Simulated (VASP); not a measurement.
Energy against volume of Sn (diamond). These are optB88-vdW, VASP's PBE PAW potentials (set 64) (plane waves; VASP) values and carry that method's errors.

```csv
V (Å³/atom),E (eV/atom)
34.277,-0.54757
35.371,-0.56086
36.465,-0.56534
37.559,-0.56227
38.653,-0.55283
```

Question: Fit a third-order Birch-Murnaghan equation of state.

Answer: 
```yaml
volume_per_atom: 36.54 Å³/atom
bulk_modulus: 36.3 GPa
pressure_derivative_of_the_bulk_modulus: 4.40
lattice_constant_a: 663.7 pm
```

Measured: bulk modulus 42.8 GPa at 0 K (computed value off by -15.2 %), as given by Daniel Mejia-Rodriguez et al., Physical Review B (2018), arXiv:1807.09216 [0 K value with the zero-point phonon effect removed]; a 6.477 Å at 0 K (computed value off by +2.5 %), as given by Daniel Mejia-Rodriguez et al., Physical Review B (2018), arXiv:1807.09216 [static lattice: zero-point anharmonic expansion removed].

The compound is Sn in the diamond structure, grey tin, stable below 13 °C. It was relaxed first, which changed the volume by +7 %.
